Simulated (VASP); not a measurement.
# K2AgBiBr6 (I4mm) in VASP: a series of runs

Runs on K2AgBiBr6. Level: PBEsol. Tasks: single point.

Program: VASP 6.6.1. These are calculated values, not measurements. Logs are shortened: lines on timing, memory, paths and dates and some standing lists are left out, and cuts for length are marked.

### Step 1. The cell of the first run

Symmetry: I4mm, No. 107, tetragonal system. The conventional cell has a = 7.863 Å, b = 7.863 Å, c = 11.120 Å, α = 90.00°, β = 90.00°, γ = 90.00°. K (site symmetry 2mm) has 12 Br at 3.60 to 4.29 Å and 2 Bi at 4.59 Å and 2 Ag at 4.60 Å within 4.7 Å. Within 3.6 Å of Ag (site symmetry 4mm) lie 6 Br at 2.71 to 2.75 Å. Within 3.7 Å of Bi (site symmetry 4mm) lie 6 Br at 2.82 to 2.84 Å. Br (site symmetry m) has 1 Ag at 2.73 Å and 1 Bi at 2.83 Å and 2 K at 3.60 Å and 8 Br at 3.81 to 4.06 Å within 4.1 Å. Br (site symmetry 4mm) has 1 Ag at 2.71 Å and 1 Bi at 2.84 Å within 3.6 Å. Br (site symmetry 4mm) has 1 Ag at 2.75 Å and 1 Bi at 2.82 Å within 3.6 Å.

### Step 2. Single point, PBEsol (atoms displaced along a vibrational mode)

Contents of INCAR:

```
ALGO = Normal
EDIFF = 1E-7
ENCUT = 520
GGA = PS
ISIF = 2
ISMEAR = 0
LASPH = True
LCHARG = False
LREAL = False
LWAVE = False
NBANDS = 54
NELM = 60
PREC = Accurate
SIGMA = 0.05
```

Contents of KPOINTS:

```
k-points
0
Gamma
  4 4 4
```

Contents of POSCAR:

```
K2AgBiBr6
1.0
    0.0000000000      5.5601383941      5.5601383941
    5.5601383941      0.0000000000      5.5601383941
    5.5601383941      5.5601383941      0.0000000000
K Ag Bi Br
2 1 1 6
Direct
    0.7140296723      0.7140296723      0.7859703277
    0.2140296723      0.2140296723      0.2859703277
    0.4994131052      0.4994131052      0.5005868948
    0.0004187234      0.0004187234     -0.0004187234
    0.7537574563      0.2624950935      0.2462425437
    0.2555657057      0.2555657057      0.7444342943
    0.2624950935      0.7537574563      0.7375049065
    0.2624950935      0.7537574563      0.2462425437
    0.7537574563      0.2624950935      0.7375049065
    0.7468280685      0.7468280685      0.2531719315
```

Potentials or basis: VASP PAW PBE potentials, release 64 (K_sv, Ag, Bi_d, Br).

Started as:

```bash
$ cat potpaw_PBE.64/K_sv/POTCAR potpaw_PBE.64/Ag/POTCAR potpaw_PBE.64/Bi_d/POTCAR potpaw_PBE.64/Br/POTCAR > POTCAR
$ mpirun -np 1 vasp_std > vasp.out
```

OUTCAR:

```text
EDIFF = 1E-7
   ENCUT = 520
   GGA = PS
   ISIF = 2
   ISMEAR = 0
   LASPH = True
   LREAL = False
   NELM = 60
   PREC = Accurate

 ion  position               nearest neighbor table
   1  0.714  0.714  0.786-
   2  0.214  0.214  0.286-
   3  0.499  0.499  0.501-   6 2.71   5 2.73   7 2.73   8 2.73   9 2.73  10 2.75
   4  0.000  0.000  1.000-  10 2.82   7 2.83   8 2.83   9 2.83   5 2.83   6 2.84
   5  0.754  0.262  0.246-   3 2.73   4 2.83
   6  0.256  0.256  0.744-   3 2.71   4 2.84
   7  0.262  0.754  0.738-   3 2.73   4 2.83
   8  0.262  0.754  0.246-   3 2.73   4 2.83
   9  0.754  0.262  0.738-   3 2.73   4 2.83
  10  0.747  0.747  0.253-   3 2.75   4 2.82

  LATTYP: Found a face centered cubic cell.
 ALAT       =    11.1202767882

  Lattice vectors:

 A1 = (   0.0000000000,   5.5601383941,   5.5601383941)
 A2 = (   5.5601383941,   0.0000000000,   5.5601383941)
 A3 = (   5.5601383941,   5.5601383941,   0.0000000000)

Analysis of symmetry for initial positions (statically):
=====================================================================
 Subroutine PRICEL returns:
 Original cell was already a primitive cell.

 Routine SETGRP: Setting up the symmetry group for a
 face centered cubic supercell.

 Subroutine GETGRP returns: Found  8 space group operations
 (whereof  8 operations were pure point group operations)
 out of a pool of 48 trial point group operations.

The static configuration has the point symmetry C_4v.

Analysis of symmetry for dynamics (positions and initial velocities):
=====================================================================
 Subroutine PRICEL returns:
 Original cell was already a primitive cell.

 Routine SETGRP: Setting up the symmetry group for a
 face centered cubic supercell.

 Subroutine GETGRP returns: Found  8 space group operations
 (whereof  8 operations were pure point group operations)
 out of a pool of 48 trial point group operations.

The dynamic configuration has the point symmetry C_4v.

 Subroutine INISYM returns: Found  8 space group operations
 (whereof  8 operations are pure point group operations),
 and found     1 'primitive' translations

----------------------------------------------------------------------------------------

                                     Primitive cell

  volume of cell :     343.7849

  direct lattice vectors                    reciprocal lattice vectors
     0.000000000  5.560138394  5.560138394    -0.089925819  0.089925819  0.089925819
     5.560138394  0.000000000  5.560138394     0.089925819 -0.089925819  0.089925819
     5.560138394  5.560138394  0.000000000     0.089925819  0.089925819 -0.089925819

  length of vectors
     7.863223126  7.863223126  7.863223126     0.155756088  0.155756088  0.155756088

  position of ions in fractional coordinates (direct lattice)
     0.714029672  0.714029672  0.785970328
     0.214029672  0.214029672  0.285970328
     0.499413105  0.499413105  0.500586895
     0.000418723  0.000418723  0.999581277
     0.753757456  0.262495094  0.246242544
     0.255565706  0.255565706  0.744434294
     0.262495094  0.753757456  0.737504907
     0.262495094  0.753757456  0.246242544
     0.753757456  0.262495094  0.737504907
     0.746828069  0.746828069  0.253171931

  ion indices of the primitive-cell ions
   primitive index   ion index
                 1           1
                 2           2
                 3           3
                 4           4
                 5           5
                 6           6
                 7           7
                 8           8
                 9           9
                10          10

----------------------------------------------------------------------------------------

 KPOINTS: k-points

Automatic generation of k-mesh.
 Grid dimensions read from file:
 generate k-points for:    4    4    4

 Generating k-lattice:

  Cartesian coordinates                     Fractional coordinates (reciprocal lattice)
    -0.022481455  0.022481455  0.022481455     0.250000000  0.000000000  0.000000000
     0.022481455 -0.022481455  0.022481455     0.000000000  0.250000000  0.000000000
     0.022481455  0.022481455 -0.022481455     0.000000000  0.000000000  0.250000000

  Length of vectors
     0.038939022  0.038939022  0.038939022

  Shift w.r.t. Gamma in fractional coordinates (k-lattice)
     0.000000000  0.000000000  0.000000000

 Subroutine IBZKPT returns following result:
 ===========================================

 Found     13 irreducible k-points:

 Following reciprocal coordinates:
            Coordinates               Weight
  0.000000  0.000000  0.000000      1.000000
  0.250000  0.000000  0.000000      8.000000
  0.500000  0.000000  0.000000      4.000000
  0.250000  0.250000  0.000000      2.000000
  0.000000  0.250000  0.250000      4.000000
  0.500000  0.250000  0.000000      8.000000
  0.000000  0.500000  0.250000     16.000000
 -0.250000  0.250000  0.000000      4.000000
  0.000000 -0.250000  0.250000      8.000000
  0.500000  0.500000  0.000000      1.000000
  0.000000  0.500000  0.500000      2.000000
 -0.250000  0.500000  0.250000      4.000000
  0.250000 -0.250000  0.500000      2.000000
   k-points           NKPTS =     13   k-points in BZ     NKDIM =     13   number of bands    NBANDS=     54
   number of dos      NEDOS =    301   number of ions     NIONS =     10
   total plane-waves  NPLWV = 216000
   dimension x,y,z NGX =    60 NGY =   60 NGZ =   60
   dimension x,y,z NGXF=   120 NGYF=  120 NGZF=  120
   ions per type =               2   1   1   6
   NGX,Y,Z   is equivalent  to a cutoff of  12.69, 12.69, 12.69 a.u.
   NGXF,Y,Z  is equivalent  to a cutoff of  25.37, 25.37, 25.37 a.u.
 SYSTEM =  unknown system
   PREC   = accura    normal or accurate (medium, high low for compatibility)
   ISTART =      0    job   : 0-new  1-cont  2-samecut
   ICHARG =      2    charge: 1-file 2-atom 10-const
   ISPIN  =      1    spin polarized calculation?
   LNONCOLLINEAR =      F non collinear calculations
   LSORBIT =      F    spin-orbit coupling
   LASPH  =      T    aspherical Exc in radial PAW
   ENCUT  =  520.0 eV  38.22 Ry    6.18 a.u.  14.62 14.62 14.62*2*pi/ulx,y,z
   NELM   =     60;   NELMIN=  2; NELMDL= -5     # of ELM steps
   EDIFF  = 0.1E-06   stopping-criterion for ELM
   LREAL  =      F    real-space projection
   EDIFFG = 0.1E-05   stopping-criterion for IOM
   NSW    =      0    number of steps for IOM
   IBRION =     -1    ionic relax: 0-MD 1-quasi-New 2-CG
   NFREE  =      0    steps in history (QN), initial steepest desc. (CG)
   ISIF   =      2    stress and relaxation
   ISYM   =      2    0-nonsym 1-usesym 2-fastsym
   POTIM  = 0.5000    time-step for ionic-motion
   TEBEG  =    0.0;   TEEND  =   0.0 temperature during run
   PSTRESS=    0.0 pullay stress
   NELECT =      86.0000    total number of electrons
   NUPDOWN=      -1.0000    fix difference up-down
   EMIN   =  10.00;   EMAX   =-10.00  energy-range for DOS
   EFERMI =   0.00;   METHOD = LEGACY
   ISMEAR =     0;   SIGMA  =   0.05  broadening in eV -4-tet -1-fermi 0-gaus
   EFERMI_NEDOS =   21; number of points for ismear=-14 and -15
   IALGO  =     38    algorithm
   IMIX   =      4    mixing-type and parameters
     AMIX     =   0.40;   BMIX     =  1.00
     AMIX_MAG =   1.60;   BMIX_MAG =  1.00
  volume/ion in A,a.u.               =      34.38       232.00
  Fermi-wavevector in a.u.,A,eV,Ry     =   1.031523  1.949295 14.477126  1.064039
  Thomas-Fermi vector in A             =   2.165675
   LORBIT       =      0    0 simple, 1 ext, 2 COOP (PROOUT), +10 PAW based schemes
   GGA     = PS    functional components
   LHFCALC =     F    Hartree Fock is set to
   AEXX    =    0.0000 exact exchange contribution
   IVDW    =     0    specifies the selected vdW correction
   LEPSILON=     F    determine dielectric tensor
   LRPA    =     F    only Hartree local field effects (RPA)
 non-spin polarized calculation
 Gauss-broadening in eV      SIGMA  =   0.05
  energy-cutoff  :      520.00
  volume of cell :      343.78
 maximum number of plane-waves:      9308
 NGX is ok and might be reduce to    60
   NGX = 29   NGY = 29   NGZ = 29

 number of electron      86.0000011 magnetization

 Free energy of the ion-electron system (eV)
  ---------------------------------------------------
  ext. energy  EPLUGINS =         0.00000000
  ---------------------------------------------------
  free energy    TOTEN  =       -31.23637379 eV

  energy without entropy =      -31.23637379  energy(sigma->0) =      -31.23637379

 E-fermi :   1.3609     XC(G=0):  -7.9890

 val. band max:        1.0796137408   @ k =   0.5000   0.5000   0.0000
 cond. band min:       2.1510865166   @ k =   0.5000   0.0000   0.0000
 fundamental gap:      1.0714727757
 Fermi energy:         1.3609146001

 k-point     1 :       0.0000    0.0000    0.0000
  band No.  band energies     occupation
      1     -28.8494      2.00000
      2     -28.8490      2.00000
      3     -22.0698      2.00000
      4     -22.0653      2.00000
      5     -22.0293      2.00000
      6     -22.0256      2.00000
[... 46 lines left out ...]
     53       6.8947      0.00000
     54       6.8947      0.00000

 k-point     2 :       0.2500    0.0000    0.0000
  band No.  band energies     occupation
      1     -28.8493      2.00000
      2     -28.8491      2.00000
      3     -22.0698      2.00000
      4     -22.0653      2.00000
      5     -22.0293      2.00000
      6     -22.0256      2.00000
[... 46 lines left out ...]
     53       7.0716      0.00000
     54       7.1600      0.00000
[... 568 lines left out ...]
     53       7.4030      0.00000
     54       7.4676      0.00000

 k-point    13 :       0.2500   -0.2500    0.5000
  band No.  band energies     occupation
      1     -28.8492      2.00000
      2     -28.8492      2.00000
      3     -22.0699      2.00000
      4     -22.0653      2.00000
      5     -22.0293      2.00000
      6     -22.0256      2.00000
[... 46 lines left out ...]
     53       7.3771      0.00000
     54       7.5280      0.00000

------------------------ aborting loop because EDIFF is reached ----------------------------------------

  FORCE on cell =-STRESS in cart. coord.  units (eV):
  Direction    XX          YY          ZZ          XY          YZ          ZX
  --------------------------------------------------------------------------------------
  -------------------------------------------------------------------------------------
  Total        0.2432451      0.2432451      0.4992199      0.0000000      0.0000000      0.0000000
  in kB        1.1336210      1.1336210      2.3265676      0.0000000      0.0000000      0.0000000
  external PRESSURE =       1.5312699 kB  Pullay stress =       0.0000000 kB

 VOLUME and BASIS-vectors are now :
 -----------------------------------------------------------------------------
  energy-cutoff  :      520.00
  volume of cell :      343.78
      direct lattice vectors                 reciprocal lattice vectors
     0.000000000  5.560138394  5.560138394    -0.089925819  0.089925819  0.089925819
     5.560138394  0.000000000  5.560138394     0.089925819 -0.089925819  0.089925819
     5.560138394  5.560138394  0.000000000     0.089925819  0.089925819 -0.089925819

 POSITION                                       TOTAL-FORCE (eV/Angst)
 -----------------------------------------------------------------------------------
      8.34021      8.34021      7.94021        -0.000000     -0.000000     -0.048402
      2.78007      2.78007      2.38007         0.000000      0.000000     -0.048402
      5.56014      5.56014      5.55361        -0.000000      0.000000     -0.004194
      5.56014      5.56014      0.00466        -0.000000      0.000000      0.004297
      2.82865      5.56014      5.65050         0.004339      0.000000      0.020527
      5.56014      5.56014      2.84196        -0.000000      0.000000      0.007337
      8.29163      5.56014      5.65050        -0.004339      0.000000      0.020527
      5.56014      2.82865      5.65050        -0.000000      0.004339      0.020527
      5.56014      8.29163      5.65050        -0.000000     -0.004339      0.020527
      5.56014      5.56014      8.30493        -0.000000      0.000000      0.007259
 -----------------------------------------------------------------------------------
    total drift:                               -0.000000     -0.000000     -0.000291

  FREE ENERGIE OF THE ION-ELECTRON SYSTEM (eV)
  ---------------------------------------------------
  free  energy   TOTEN  =       -31.2363737873 eV

  energy  without entropy=      -31.2363737873  energy(sigma->0) =      -31.23637379
```

It took 4.4 min on 1 thread of Intel Xeon Platinum 8559C (Emerald Rapids), shared host; peak memory 0.64 GiB.

Results:

- Free energy: -31.2364 eV
- Pressure: 0.2 GPa
- Largest force: 0.048 eV/Å
- Band gap on the k mesh: 1.07 eV (least direct gap 2.34 eV)

Forces in eV/Å, atoms in the order of the input:
```
K    0.000  0.000 -0.048
K    0.000  0.000 -0.048
Ag   0.000  0.000 -0.004
Bi   0.000  0.000  0.004
Br   0.004  0.000  0.021
Br   0.000  0.000  0.007
Br  -0.004  0.000  0.021
Br   0.000  0.004  0.021
Br   0.000 -0.004  0.021
Br   0.000  0.000  0.007
```

Stress tensor (GPa, compression positive):
```
0.11 0.00 0.00
0.00 0.11 0.00
0.00 0.00 0.23
```

Caveat: the cell differs from its parent crystal (atoms displaced along a vibrational mode); the PAW data sets were made with another functional, which shifts forces and pressure a little; spin-orbit coupling is left out, which moves the levels of the heavy elements.

[end of part 1 of 2]
